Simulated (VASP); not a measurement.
A run of VASP 6.6.1 is set up as follows.

INCAR

```
  PREC = Accurate
  ENCUT = 600
  EDIFF = 1E-7
  ISMEAR = -1
  SIGMA = 0.05
  LREAL = False
  LASPH = True
  NELM = 60
  ALGO = Normal
  ISIF = 3
  LWAVE = False
  LCHARG = False
  GGA = B5
  ALDAX = 1.0
  AGGAX = 1.0
  AGGAC = 1.0
  ALDAC = 0.0
  IVDW = 12
  VDW_S6 = 1.0
  VDW_S8 = 2.6996
  VDW_A1 = 0.4298
  VDW_A2 = 4.2359
  IBRION = 2
  NSW = 40
  EDIFFG = -0.005
```

The input KPOINTS:

```
Automatic mesh
0
Gamma
  6 6 6
```

Contents of POSCAR:

```
CsCaF3
1.0
    4.5205310300      0.0000000000      0.0000000000
    0.0000000000      4.5205310300      0.0000000000
    0.0000000000      0.0000000000      4.5205310300
Cs Ca F
1 1 3
Direct
    0.0000000000      0.0000000000      0.0000000000
    0.5000000000      0.5000000000      0.5000000000
    0.5000000000      0.5000000000      0.0000000000
    0.5000000000      0.0000000000      0.5000000000
    0.0000000000      0.5000000000      0.5000000000
```

Potentials or basis: VASP PAW PBE potentials, release 64 (Cs_sv, Ca_sv, F).

Launch:

```bash
$ cat potpaw_PBE.64/Cs_sv/POTCAR potpaw_PBE.64/Ca_sv/POTCAR potpaw_PBE.64/F/POTCAR > POTCAR
$ mpirun -np 1 vasp_std > vasp.out
```

Predict the relaxed volume.

18.78 Å³/atom.

Estimate the relaxed cell.

a = 4.545 Å, b = 4.545 Å, c = 4.545 Å, α = 90.00°, β = 90.00°, γ = 90.00°.

Final structure:
```yaml
crystal:
  lattice:
    - [4.54498, 0.00000, 0.00000]
    - [0.00000, 4.54498, 0.00000]
    - [0.00000, 0.00000, 4.54498]
  atoms:
    - { symbol: Cs, position: [0.00000, 0.00000, 0.00000] }
    - { symbol: Ca, position: [0.50000, 0.50000, 0.50000] }
    - { symbol: F, position: [0.50000, 0.50000, 0.00000] }
    - { symbol: F, position: [0.50000, 0.00000, 0.50000] }
    - { symbol: F, position: [0.00000, 0.50000, 0.50000] }
```

Caveat: the PAW data sets were made with another functional, which shifts forces and pressure a little.

The BLYP+D3(BJ) cell relaxation behind this (5 atoms in its input) took 1.7 min on one MPI rank of Intel Xeon Platinum 8488C (Sapphire Rapids). The host was shared with other jobs.
